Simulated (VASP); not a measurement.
# TaO2 (P4_2/mnm) in VASP: notebook

TaO2 is run at these levels: PBEsol; tasks: relaxation of cell and atoms, single point.

Everything below comes from runs of VASP 6.6.1. Logs are shortened: lines on timing, memory, paths and dates and some standing lists are left out, and cuts for length are marked.

## 1. The cell of the first run

Symmetry: P4_2/mnm, No. 136, tetragonal system. Conventional cell: a = 5.007 Å, b = 5.007 Å, c = 2.876 Å, α = 90.00°, β = 90.00°, γ = 90.00°. Within 2.7 Å of Ta (site symmetry mmm) lie 6 O at 2.02 to 2.09 Å. O (site symmetry m2m) has 3 Ta at 2.02 to 2.09 Å within 2.7 Å.

## 2. Relaxation of cell and atoms, PBEsol

INCAR

```
SYSTEM = TaO2
  PREC = Accurate
  ENCUT = 600
  EDIFF = 1E-7
  ISMEAR = 0
  SIGMA = 0.1
  LREAL = .FALSE.
  LASPH = .TRUE.
  NELM = 100
  ALGO = Normal
  ISIF = 3
  LWAVE = .FALSE.
  LCHARG = .FALSE.
  GGA = PS
  IBRION = 2
  NSW = 80
  EDIFFG = -0.01
```

KPOINTS

```
regular mesh
0
G
  2 2 4
  0 0 0
```

POSCAR

```
TaO2
1.0
    5.0071460000      0.0000000000      0.0000000000
    0.0000000000      5.0071460000      0.0000000000
    0.0000000000      0.0000000000      2.8761010000
Ta O
2 4
Direct
    0.0000000000      0.0000000000      0.5000000000
    0.5000000000      0.5000000000      0.0000000000
    0.7147240000      0.2852760000      0.5000000000
    0.2852760000      0.7147240000      0.5000000000
    0.2147240000      0.2147240000      0.0000000000
    0.7852760000      0.7852760000      0.0000000000
```

Potentials or basis: VASP PAW PBE potentials, release 64 (Ta_pv, O).

Launch:

```
cat potpaw_PBE.64/Ta_pv/POTCAR potpaw_PBE.64/O/POTCAR > POTCAR
mpirun -np 1 vasp_std > vasp.out
```

OUTCAR:

```text
SYSTEM = TaO2
   PREC = Accurate
   ENCUT = 600
   EDIFF = 1E-7
   ISMEAR = 0
   LREAL = .FALSE.
   LASPH = .TRUE.
   NELM = 100
   ISIF = 3
   GGA = PS
   IBRION = 2
   NSW = 80
   EDIFFG = -0.01

 ion  position               nearest neighbor table
   1  0.000  0.000  0.500-   3 2.02   4 2.02   5 2.09   6 2.09   5 2.09   6 2.09
   2  0.500  0.500  0.000-   5 2.02   6 2.02   3 2.09   4 2.09   3 2.09   4 2.09
   3  0.715  0.285  0.500-   1 2.02   2 2.09   2 2.09
   4  0.285  0.715  0.500-   1 2.02   2 2.09   2 2.09
   5  0.215  0.215  0.000-   2 2.02   1 2.09   1 2.09
   6  0.785  0.785  0.000-   2 2.02   1 2.09   1 2.09

  LATTYP: Found a simple tetragonal cell.
 ALAT       =     5.0071460000
 C/A-ratio  =     0.5743992686

  Lattice vectors:

 A1 = (   5.0071460000,   0.0000000000,   0.0000000000)
 A2 = (   0.0000000000,   5.0071460000,   0.0000000000)
 A3 = (   0.0000000000,   0.0000000000,   2.8761010000)

Analysis of symmetry for initial positions (statically):
=====================================================================
 Subroutine PRICEL returns:
 Original cell was already a primitive cell.

 Routine SETGRP: Setting up the symmetry group for a
 simple tetragonal supercell.

 Subroutine GETGRP returns: Found 16 space group operations
 (whereof  8 operations were pure point group operations)
 out of a pool of 16 trial point group operations.

The static configuration has the point symmetry D_2h.
 The point group associated with its full space group is D_4h.

Analysis of symmetry for dynamics (positions and initial velocities):
=====================================================================
 Subroutine PRICEL returns:
 Original cell was already a primitive cell.

 Routine SETGRP: Setting up the symmetry group for a
 simple tetragonal supercell.

 Subroutine GETGRP returns: Found 16 space group operations
 (whereof  8 operations were pure point group operations)
 out of a pool of 16 trial point group operations.

The dynamic configuration has the point symmetry D_2h.
 The point group associated with its full space group is D_4h.

 Subroutine INISYM returns: Found 16 space group operations
 (whereof  8 operations are pure point group operations),
 and found     1 'primitive' translations

----------------------------------------------------------------------------------------

                                     Primitive cell

  volume of cell :      72.1082

  direct lattice vectors                    reciprocal lattice vectors
     5.007146000  0.000000000  0.000000000     0.199714568  0.000000000  0.000000000
     0.000000000  5.007146000  0.000000000     0.000000000  0.199714568  0.000000000
     0.000000000  0.000000000  2.876101000     0.000000000  0.000000000  0.347692936

  length of vectors
     5.007146000  5.007146000  2.876101000     0.199714568  0.199714568  0.347692936

  position of ions in fractional coordinates (direct lattice)
     0.000000000  0.000000000  0.500000000
     0.500000000  0.500000000  0.000000000
     0.714724000  0.285276000  0.500000000
     0.285276000  0.714724000  0.500000000
     0.214724000  0.214724000  0.000000000
     0.785276000  0.785276000  0.000000000

  ion indices of the primitive-cell ions
   primitive index   ion index
                 1           1
                 2           2
                 3           3
                 4           4
                 5           5
                 6           6

----------------------------------------------------------------------------------------

 KPOINTS: regular mesh

Automatic generation of k-mesh.
 Grid dimensions read from file:
 generate k-points for:    2    2    4

 Generating k-lattice:

  Cartesian coordinates                     Fractional coordinates (reciprocal lattice)
     0.099857284  0.000000000  0.000000000     0.500000000  0.000000000  0.000000000
     0.000000000  0.099857284  0.000000000     0.000000000  0.500000000  0.000000000
     0.000000000  0.000000000  0.086923234     0.000000000  0.000000000  0.250000000

  Length of vectors
     0.099857284  0.099857284  0.086923234

  Shift w.r.t. Gamma in fractional coordinates (k-lattice)
     0.000000000  0.000000000  0.000000000

 Subroutine IBZKPT returns following result:
 ===========================================

 Found      9 irreducible k-points:

 Following reciprocal coordinates:
            Coordinates               Weight
  0.000000  0.000000  0.000000      1.000000
  0.500000  0.000000  0.000000      2.000000
  0.500000  0.500000  0.000000      1.000000
  0.000000  0.000000  0.250000      2.000000
  0.500000  0.000000  0.250000      4.000000
  0.500000  0.500000  0.250000      2.000000
  0.000000  0.000000  0.500000      1.000000
  0.500000  0.000000  0.500000      2.000000
  0.500000  0.500000  0.500000      1.000000
   k-points           NKPTS =      9   k-points in BZ     NKDIM =      9   number of bands    NBANDS=     27
   number of dos      NEDOS =    301   number of ions     NIONS =      6
   total plane-waves  NPLWV =  38400
   dimension x,y,z NGX =    40 NGY =   40 NGZ =   24
   dimension x,y,z NGXF=    80 NGYF=   80 NGZF=   48
   ions per type =               2   4
   NGX,Y,Z   is equivalent  to a cutoff of  13.28, 13.28, 13.87 a.u.
   NGXF,Y,Z  is equivalent  to a cutoff of  26.56, 26.56, 27.75 a.u.
 SYSTEM =  TaO2
   PREC   = accura    normal or accurate (medium, high low for compatibility)
   ISTART =      0    job   : 0-new  1-cont  2-samecut
   ICHARG =      2    charge: 1-file 2-atom 10-const
   ISPIN  =      1    spin polarized calculation?
   LNONCOLLINEAR =      F non collinear calculations
   LSORBIT =      F    spin-orbit coupling
   LASPH  =      T    aspherical Exc in radial PAW
   ENCUT  =  600.0 eV  44.10 Ry    6.64 a.u.  10.00 10.00  5.74*2*pi/ulx,y,z
   NELM   =    100;   NELMIN=  2; NELMDL= -5     # of ELM steps
   EDIFF  = 0.1E-06   stopping-criterion for ELM
   LREAL  =      F    real-space projection
   EDIFFG = -.1E-01   stopping-criterion for IOM
   NSW    =     80    number of steps for IOM
   IBRION =      2    ionic relax: 0-MD 1-quasi-New 2-CG
   NFREE  =      1    steps in history (QN), initial steepest desc. (CG)
   ISIF   =      3    stress and relaxation
   ISYM   =      2    0-nonsym 1-usesym 2-fastsym
   POTIM  = 0.5000    time-step for ionic-motion
   TEBEG  =    0.0;   TEEND  =   0.0 temperature during run
   PSTRESS=    0.0 pullay stress
   NELECT =      46.0000    total number of electrons
   NUPDOWN=      -1.0000    fix difference up-down
   EMIN   =  10.00;   EMAX   =-10.00  energy-range for DOS
   EFERMI =   0.00;   METHOD = LEGACY
   ISMEAR =     0;   SIGMA  =   0.10  broadening in eV -4-tet -1-fermi 0-gaus
   EFERMI_NEDOS =   21; number of points for ismear=-14 and -15
   IALGO  =     38    algorithm
   IMIX   =      4    mixing-type and parameters
     AMIX     =   0.40;   BMIX     =  1.00
     AMIX_MAG =   1.60;   BMIX_MAG =  1.00
  volume/ion in A,a.u.               =      12.02        81.10
  Fermi-wavevector in a.u.,A,eV,Ry     =   1.409286  2.663165 27.022366  1.986088
  Thomas-Fermi vector in A             =   2.531358
   LORBIT       =      0    0 simple, 1 ext, 2 COOP (PROOUT), +10 PAW based schemes
   GGA     = PS    functional components
   LHFCALC =     F    Hartree Fock is set to
   AEXX    =    0.0000 exact exchange contribution
   IVDW    =     0    specifies the selected vdW correction
   LEPSILON=     F    determine dielectric tensor
   LRPA    =     F    only Hartree local field effects (RPA)
 conjugate gradient relaxation of ions
 non-spin polarized calculation
 Gauss-broadening in eV      SIGMA  =   0.10
  energy-cutoff  :      600.00
  volume of cell :       72.11
 maximum number of plane-waves:      2448
   NGX = 21   NGY = 21   NGZ = 11

--------------------------------------- Ionic step        1  -------------------------------------------

 number of electron      45.9999994 magnetization

 Free energy of the ion-electron system (eV)
  ---------------------------------------------------
  ext. energy  EPLUGINS =         0.00000000
  ---------------------------------------------------
  free energy    TOTEN  =       -61.67164629 eV

  energy without entropy =      -61.64116218  energy(sigma->0) =      -61.65640424

------------------------ aborting loop because EDIFF is reached ----------------------------------------

  FORCE on cell =-STRESS in cart. coord.  units (eV):
  Direction    XX          YY          ZZ          XY          YZ          ZX
  --------------------------------------------------------------------------------------
  -------------------------------------------------------------------------------------
  Total       -4.4847254     -4.4847254     -1.9875841      0.0000000      0.0000000      0.0000000
  in kB      -99.6464430    -99.6464430    -44.1622766      0.0000000      0.0000000      0.0000000
  external PRESSURE =     -81.1517208 kB  Pullay stress =       0.0000000 kB
[... 265 lines left out ...]
  energy  without entropy=      -61.7597893443  energy(sigma->0) =      -61.77155825

--------------------------------------- Ionic step        8  -------------------------------------------

 number of electron      45.9999997 magnetization

 Free energy of the ion-electron system (eV)
  ---------------------------------------------------
  ext. energy  EPLUGINS =         0.00000000
  ---------------------------------------------------
  free energy    TOTEN  =       -61.78353685 eV

  energy without entropy =      -61.75979982  energy(sigma->0) =      -61.77166833

 E-fermi :   6.1146     XC(G=0): -11.7216

 val. band max:        6.1046254571   @ k =   0.0000   0.0000   0.2500
 cond. band min:       6.1886375722   @ k =   0.0000   0.0000   0.0000
 fundamental gap:      0.0840121151
 Fermi energy:         6.1145653696

 k-point     1 :       0.0000    0.0000    0.0000
  band No.  band energies     occupation
      1     -30.7376      2.00000
      2     -30.7376      2.00000
      3     -30.4745      2.00000
      4     -30.4745      2.00000
      5     -30.2405      2.00000
      6     -30.2067      2.00000
[... 292 lines left out ...]
  FREE ENERGIE OF THE ION-ELECTRON SYSTEM (eV)
  ---------------------------------------------------
  free  energy   TOTEN  =       -61.7835368490 eV

  energy  without entropy=      -61.7597998189  energy(sigma->0) =      -61.77166833

 reached required accuracy - stopping structural energy minimisation
```

It took 2 min on 1 thread of Intel Xeon 8259CL, shared host; peak memory 0.21 GiB.

Results:

```
Free energy                           : -61.7835 eV
Relaxed volume                        : 11.67 Å³/atom
Relaxed cell                          : a = 4.905 Å, b = 4.905 Å, c = 2.911 Å, α = 90.00°, β = 90.00°, γ = 90.00°
Space group after relaxing (to 0.1 Å) : P4_2/mnm (No. 136)
Energy gained by relaxing             : 18.6 meV/atom
Ionic steps                           : 8
Pressure after relaxing               : 0.0 GPa
Largest force after relaxing          : 0.003 eV/Å
Band gap on the k mesh                : zero (bands 23 and 24 overlap by 2.60 eV)
```

Forces on the atoms (eV/Å):
```
Ta   0.000  0.000  0.000
Ta   0.000  0.000  0.000
O   -0.002  0.002  0.000
O    0.002 -0.002  0.000
O   -0.002 -0.002  0.000
O    0.002  0.002  0.000
```

Step by step:
| step | energy change (eV) | largest force (eV/Å) | pressure (GPa) | volume (Å³) |
| --- | --- | --- | --- | --- |
| 1 | 0.0000 | 0.4670 | -8.12 | 72.11 |
| 2 | 0.1210 | 0.0409 | 18.89 | 65.93 |
| 3 | -0.0805 | 0.3052 | 1.14 | 69.63 |
| 4 | -0.1063 | 0.1398 | 0.32 | 69.91 |
| 5 | -0.1118 | 0.0108 | -0.28 | 70.12 |
| 6 | -0.1118 | 0.0168 | -0.25 | 70.11 |
| 7 | -0.1117 | 0.0206 | 0.49 | 69.93 |
| 8 | -0.1119 | 0.0033 | 0.02 | 70.04 |

Final structure:
```
Ta O
1.0
     4.90527    0.00000    0.00000
     0.00000    4.90527    0.00000
     0.00000    0.00000    2.91094
Ta O
2 4
Direct
  0.00000 0.00000 0.50000
  0.50000 0.50000 0.00000
  0.70982 0.29018 0.50000
  0.29018 0.70982 0.50000
  0.20982 0.20982 0.00000
  0.79018 0.79018 0.00000
```

Caveat: the k points lie up to 0.64 Å⁻¹ apart in the final cell, too coarse for converged energies and pressures of a metal; the PAW data sets were made with another functional, which shifts forces and pressure a little; spin-orbit coupling is left out, which moves the levels of the heavy elements.

(Part 1 of 2 ends here.)
